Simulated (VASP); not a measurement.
# Si32W (a cell with a defect) in VASP: further runs, part 2 of 2

VASP 6.6.1.

### Step 4. Single point, LDA

File INCAR:

```
SYSTEM = Si32W
PREC = Accurate
ENCUT = 400
EDIFF = 1E-6
ISMEAR = -1
SIGMA = 0.01
LREAL = Auto
LASPH = .True.
NELM = 120
ALGO = Normal
ISIF = 2
LWAVE = .False.
LCHARG = .True.
GGA = CA
LELF = .True.
LVHAR = .True.
NBANDS = 93
NELECT = 140.0
GGA_COMPAT = .False.
```

File KPOINTS:

```
Automatic mesh
0
Gamma
  1 1 1
  0.25 0.25 0.25
```

File POSCAR:

```
Si32W
1.0
   -5.4697269702      5.4697269702      5.4697269702
    5.4697269702     -5.4697269702      5.4697269702
    5.4697269702      5.4697269702     -5.4697269702
Si W
32 1
Direct
   -0.0008075548      0.0010975164      0.2458161705
   -0.0001241797      0.2470076541      0.0009623867
   -0.0000698178      0.5016257146      0.7464894370
   -0.0007492867      0.7463723512      0.5005094838
    0.2516267534      0.0025362576     -0.0013280606
    0.2454466283      0.2493988335      0.7488268649
    0.2516234387      0.4992158273      0.5019664655
    0.2238405162      0.7403096741      0.2397328486
    0.4993294591      0.0046529090      0.7567163638
    0.4994143266      0.2573252039      0.5040944775
    0.4995667418      0.5050528844      0.2497344723
    0.4995917619      0.7503700404      0.0044927183
    0.7760906431      0.0161285030      0.5155151968
    0.7476726902      0.2505697754      0.2469160188
    0.7537400006      0.5033690966      0.0027844932
    0.7476338763      0.7474767024      0.7499755551
    0.0078033260     -0.0067942980      0.4926598944
   -0.0004059224      0.2521721384      0.2516075331
   -0.0078955457      0.4858962483     -0.0146866458
   -0.0004163193      0.7522324340      0.7515646491
    0.2444501098     -0.0051166406      0.2414262829
    0.2500460808      0.2519547615     -0.0000328890
    0.2500699418      0.5005650393      0.7514096912
    0.2445015893      0.7420010236      0.4942948327
    0.4997722985     -0.0022122415      0.0017559859
    0.4994927804      0.2562756291      0.7557060879
    0.4997247886      0.5023069761      0.4971501544
    0.5000405329      0.7585774856      0.2579672137
    0.7549534989     -0.0025816418      0.7490906427
    0.7550466400      0.2497378654      0.4968605257
    0.7489850655      0.5013663133      0.2493436917
    0.7489697095      0.7499226248      0.0007709649
    0.4997003509     -0.0041007332      0.4952665087
```

Potentials or basis: VASP PAW LDA potentials, release 64 (Si, W_sv).

Command:

```console
cat potpaw_LDA.64/Si/POTCAR potpaw_LDA.64/W_sv/POTCAR > POTCAR
mpirun -np 1 vasp_std > vasp.out
```

OUTCAR:

```text
SYSTEM = Si32W
   PREC = Accurate
   ENCUT = 400
   EDIFF = 1E-6
   ISMEAR = -1
   LREAL = Auto
   LASPH = .True.
   NELM = 120
   ISIF = 2
   GGA = CA
   NELECT = 140.0

 ion  position               nearest neighbor table
   1  0.999  0.001  0.246-  17 2.34  21 2.36  32 2.36  18 2.36
   2  1.000  0.247  0.001-  19 2.34  29 2.36  22 2.36  18 2.36
   3  1.000  0.502  0.746-  19 2.34  30 2.36  23 2.36  20 2.36
   4  0.999  0.746  0.501-  17 2.34  24 2.36  31 2.36  20 2.36
   5  0.252  0.003  0.999-  21 2.35  25 2.36  22 2.36  20 2.37
   6  0.245  0.249  0.749-  22 2.36  23 2.36  26 2.36  17 2.37
   7  0.252  0.499  0.502-  24 2.35  27 2.36  23 2.36  18 2.37
   8  0.224  0.740  0.240-  19 2.35  24 2.35  21 2.35  33 2.49  28 2.51
   9  0.499  0.005  0.757-  25 2.34  26 2.39  33 2.45  24 2.46  29 2.47
  10  0.499  0.257  0.504-  27 2.34  26 2.39  33 2.45  21 2.46  30 2.47
  11  0.500  0.505  0.250-  27 2.35  28 2.38  31 2.38  22 2.38
  12  0.500  0.750  0.004-  25 2.35  28 2.38  32 2.38  23 2.38
  13  0.776  0.016  0.516-  30 2.35  29 2.35  17 2.35  33 2.50  28 2.50
  14  0.748  0.251  0.247-  30 2.35  25 2.36  31 2.36  18 2.37
  15  0.754  0.503  0.003-  31 2.36  32 2.36  26 2.36  19 2.37
  16  0.748  0.747  0.750-  29 2.35  27 2.36  32 2.36  20 2.37
  17  0.008  0.993  0.493-   4 2.34   1 2.34  13 2.35   6 2.37
  18  1.000  0.252  0.252-   1 2.36   2 2.36   7 2.37  14 2.37
  19  0.992  0.486  0.985-   3 2.34   2 2.34   8 2.35  15 2.37
  20  1.000  0.752  0.752-   4 2.36   3 2.36   5 2.37  16 2.37
  21  0.244  0.995  0.241-   5 2.35   8 2.35   1 2.36  10 2.46  33 2.78
  22  0.250  0.252  1.000-   6 2.36   2 2.36   5 2.36  11 2.38
  23  0.250  0.501  0.751-   6 2.36   3 2.36   7 2.36  12 2.38
  24  0.245  0.742  0.494-   7 2.35   8 2.35   4 2.36   9 2.46  33 2.78
  25  0.500  0.998  0.002-   9 2.34  12 2.35  14 2.36   5 2.36
  26  0.499  0.256  0.756-   6 2.36  15 2.36   9 2.39  10 2.39  33 2.85
  27  0.500  0.502  0.497-  10 2.34  11 2.35  16 2.36   7 2.36
  28  0.500  0.759  0.258-  12 2.38  11 2.38  13 2.50   8 2.51  33 2.60
  29  0.755  0.997  0.749-  13 2.35  16 2.35   2 2.36   9 2.47  33 2.78
  30  0.755  0.250  0.497-  13 2.35  14 2.35   3 2.36  10 2.47  33 2.78
  31  0.749  0.501  0.249-  15 2.36   4 2.36  14 2.36  11 2.38
  32  0.749  0.750  0.001-  15 2.36   1 2.36  16 2.36  12 2.38
  33  0.500  0.996  0.495-  10 2.45   9 2.45   8 2.49  13 2.50  28 2.60  29 2.78  30 2.78  21 2.78
                            24 2.78  26 2.85

  LATTYP: Found a body centered cubic cell.
 ALAT       =    10.9394539404

[... 202 lines left out ...]
  energy-cutoff  :      400.00
  volume of cell :      654.57
 maximum number of plane-waves:     11872
 NGX is ok and might be reduce to    64
   NGX = 31   NGY = 31   NGZ = 31

 number of electron     139.9999996 magnetization

 Free energy of the ion-electron system (eV)
  ---------------------------------------------------
  ext. energy  EPLUGINS =         0.00000000
  ---------------------------------------------------
  free energy    TOTEN  =      -211.35742630 eV

  energy without entropy =     -211.35738433  energy(sigma->0) =     -211.35740532

 E-fermi :   5.9881     XC(G=0):  -9.6670

 val. band max:        5.8959673342   @ k =   0.2500   0.2500   0.2500
 cond. band min:       6.0799316056   @ k =   0.2500   0.2500   0.2500
 fundamental gap:      0.1839642714
 Fermi energy:         5.9880711018

 k-point     1 :       0.2500    0.2500    0.2500
  band No.  band energies     occupation
      1     -67.4436      2.00000
      2     -32.0779      2.00000
      3     -32.0655      2.00000
      4     -31.8818      2.00000
      5      -5.5500      2.00000
      6      -5.1816      2.00000
[... 74 lines left out ...]
     81       7.4889      0.00000
     82       7.5426      0.00000
 [bands above 82 left out]

------------------------ aborting loop because EDIFF is reached ----------------------------------------

  FORCE on cell =-STRESS in cart. coord.  units (eV):
  Direction    XX          YY          ZZ          XY          YZ          ZX
  --------------------------------------------------------------------------------------
  -------------------------------------------------------------------------------------
  Total      -29.5692479    -31.0965607    -31.1020412      0.0023035     -1.1305628     -0.0060561
  in kB      -72.3758912    -76.1142555    -76.1276700      0.0056383     -2.7672497     -0.0148234
  external PRESSURE =     -74.8726056 kB  Pullay stress =       0.0000000 kB

 VOLUME and BASIS-vectors are now :
 -----------------------------------------------------------------------------
  energy-cutoff  :      400.00
  volume of cell :      654.57
      direct lattice vectors                 reciprocal lattice vectors
    -5.469726970  5.469726970  5.469726970     0.000000000  0.091412241  0.091412241
     5.469726970 -5.469726970  5.469726970     0.091412241  0.000000000  0.091412241
     5.469726970  5.469726970 -5.469726970     0.091412241  0.091412241  0.000000000

 POSITION                                       TOTAL-FORCE (eV/Angst)
 -----------------------------------------------------------------------------------
     -4.11476      6.80385      4.12677        -0.003656      0.002473     -0.003879
     -4.11272      4.12325      6.81485        -0.005305      0.000353      0.006984
      1.35750      6.80868      4.13001        -0.006339      0.005625     -0.000173
      1.35447      4.12083      6.81043        -0.002390     -0.005879      0.001361
      4.10001      6.82492     -4.07226         0.003082      0.002478     -0.006002
      4.11750      4.07426     -1.38921         0.005136     -0.000649      0.000481
[... 25 lines left out ...]
      0.00943     -0.00100      8.19431        -0.003915      0.009403      0.004822
      5.42305     -0.00510      5.47155         0.018179      0.006469      0.004618
 -----------------------------------------------------------------------------------
    total drift:                               -0.003595      0.002830     -0.003220

  FREE ENERGIE OF THE ION-ELECTRON SYSTEM (eV)
  ---------------------------------------------------
  free  energy   TOTEN  =      -211.3574263031 eV

  energy  without entropy=     -211.3573843290  energy(sigma->0) =     -211.35740532
```

OSZICAR:

```text
N       E                     dE             d eps       ncg     rms          rms(c)
DAV:   1     0.353010412915E+03    0.35301E+03   -0.49141E+04   202   0.103E+03
DAV:   2    -0.177524715946E+03   -0.53054E+03   -0.50463E+03   223   0.186E+02
DAV:   3    -0.214713827817E+03   -0.37189E+02   -0.36006E+02   228   0.447E+01
DAV:   4    -0.215743702002E+03   -0.10299E+01   -0.10195E+01   228   0.858E+00
DAV:   5    -0.215766954906E+03   -0.23253E-01   -0.23219E-01   228   0.134E+00    0.291E+01
DAV:   6    -0.212957509716E+03    0.28094E+01   -0.61681E+00   228   0.692E+00    0.139E+01
DAV:   7    -0.212277114674E+03    0.68040E+00   -0.68255E+00   239   0.827E+00    0.818E+00
DAV:   8    -0.211345766831E+03    0.93135E+00   -0.15622E+00   228   0.445E+00    0.229E+00
DAV:   9    -0.211362857653E+03   -0.17091E-01   -0.41912E-01   220   0.157E+00    0.130E+00
DAV:  10    -0.211357897689E+03    0.49600E-02   -0.18734E-02   212   0.395E-01    0.655E-01
DAV:  11    -0.211357358856E+03    0.53883E-03   -0.51307E-03   220   0.194E-01    0.231E-01
DAV:  12    -0.211357414827E+03   -0.55971E-04   -0.39372E-04   204   0.532E-02    0.600E-02
DAV:  13    -0.211357427706E+03   -0.12879E-04   -0.55785E-05   228   0.228E-02    0.186E-02
DAV:  14    -0.211357426321E+03    0.13852E-05   -0.10995E-05   212   0.906E-03    0.995E-03
DAV:  15    -0.211357426303E+03    0.17611E-07   -0.15042E-06   116   0.329E-03
   1 F= -.21135743E+03 E0= -.21135741E+03  d E =-.419741E-04
```

Run time: 91 s. Hardware: 1 thread of Intel Xeon Platinum 8259CL at 2.50GHz (Skylake/Cascade Lake), shared host; peak memory 0.39 GiB.

What came out:

| Property | Result |
| --- | --- |
| Free energy | -211.3574 eV |
| Largest force | 0.178 eV/Å |

Forces in eV/Å, atoms in the order of the input:
```
Si  -0.004  0.002 -0.004
Si  -0.005  0.000  0.007
Si  -0.006  0.006  0.000
Si  -0.002 -0.006  0.001
Si   0.003  0.002 -0.006
Si   0.005 -0.001  0.000
Si   0.004 -0.008  0.005
Si   0.104  0.092  0.094
Si  -0.083 -0.102  0.106
Si  -0.079  0.100 -0.102
Si   0.006  0.000 -0.001
Si   0.003 -0.003  0.001
Si   0.101 -0.103 -0.104
Si   0.006  0.008 -0.001
Si   0.015 -0.004 -0.003
Si   0.006 -0.005  0.011
Si   0.016 -0.004 -0.002
Si  -0.003  0.000 -0.002
Si   0.001  0.001  0.000
Si  -0.003  0.002 -0.002
Si  -0.020  0.093 -0.014
Si  -0.003 -0.007 -0.003
Si   0.000 -0.001 -0.009
Si  -0.020 -0.012  0.090
Si  -0.012 -0.017  0.016
Si  -0.109  0.002  0.003
Si  -0.013  0.020 -0.016
Si   0.110  0.002  0.000
Si  -0.013 -0.089  0.008
Si  -0.012  0.009 -0.091
Si  -0.005  0.006  0.008
Si  -0.004  0.009  0.005
W    0.018  0.006  0.005
```

Caveat: the k points lie up to 0.81 Å⁻¹ apart; the cell carries a net charge on a neutralising background, which shifts energy and pressure; the cell is charged against a uniform background, so pressure and absolute levels hang on convention; spin-orbit coupling is left out, which moves the levels of the heavy elements.

### Step 5. Single point, PBE

File INCAR:

```
SYSTEM = Si32W
  PREC = Accurate
  ENCUT = 400
  EDIFF = 1E-6
  ISMEAR = -1
  SIGMA = 0.01
  LREAL = Auto
  LASPH = .TRUE.
  NELM = 120
  ALGO = Normal
  ISIF = 2
  LWAVE = .FALSE.
  LCHARG = .FALSE.
  GGA = PE
  NBANDS = 93
  NELECT = 140.0
  GGA_COMPAT = .FALSE.
```

KPOINTS is that of step 4.

POSCAR is that of step 4.

Potentials or basis: VASP PAW PBE potentials, release 64 (Si, W_sv).

Command:

```console
cat potpaw_PBE.64/Si/POTCAR potpaw_PBE.64/W_sv/POTCAR > POTCAR
mpirun -np 1 vasp_std > vasp.out
```

It took 1.7 min on 1 thread of Intel Xeon Platinum 8259CL at 2.50GHz (Skylake/Cascade Lake), shared host; peak memory 0.52 GiB.

It converged, with:

```
Free energy   : -193.2202 eV
Largest force : 0.020 eV/Å
```

Forces on the atoms (eV/Å):
```
Si  -0.002  0.001  0.000
Si  -0.003  0.002  0.003
Si  -0.004  0.002  0.001
Si  -0.001 -0.002  0.000
Si  -0.001 -0.003  0.002
Si  -0.005 -0.005 -0.004
Si   0.000  0.000 -0.001
Si  -0.008 -0.014 -0.012
Si   0.001  0.005 -0.001
Si   0.005 -0.006  0.005
Si  -0.005  0.000 -0.001
Si  -0.008 -0.003  0.001
Si  -0.013  0.002  0.001
Si   0.002  0.000  0.004
Si   0.005  0.001  0.001
Si   0.002  0.001  0.003
Si   0.018 -0.001  0.001
Si   0.002  0.000 -0.002
Si   0.003 -0.003 -0.004
Si   0.002  0.002 -0.002
Si   0.000  0.001 -0.003
Si   0.001  0.002  0.002
Si   0.004  0.003  0.000
Si  -0.001 -0.001 -0.002
Si  -0.002 -0.003  0.003
Si  -0.009  0.002  0.003
Si  -0.003  0.007 -0.003
Si  -0.006  0.002  0.000
Si   0.008  0.003 -0.005
Si   0.009 -0.004  0.001
Si  -0.001  0.002 -0.001
Si   0.000  0.000  0.000
W    0.010  0.008  0.005
```

Levels at points of the mesh, in eV from the Fermi level:
| k point | band 67 | band 68 | band 69 | band 70 | band 71 | band 72 | band 73 | band 74 |
| --- | --- | --- | --- | --- | --- | --- | --- | --- |
| (0.25, 0.25, 0.25) | -0.86 | -0.83 | -0.14 | -0.10 | 0.10 | 0.59 | 0.69 | 1.02 |

Caveat: the k points lie up to 0.81 Å⁻¹ apart; the cell carries a net charge on a neutralising background, which shifts energy and pressure; the cell is charged against a uniform background, so pressure and absolute levels hang on convention; spin-orbit coupling is left out, which moves the levels of the heavy elements.
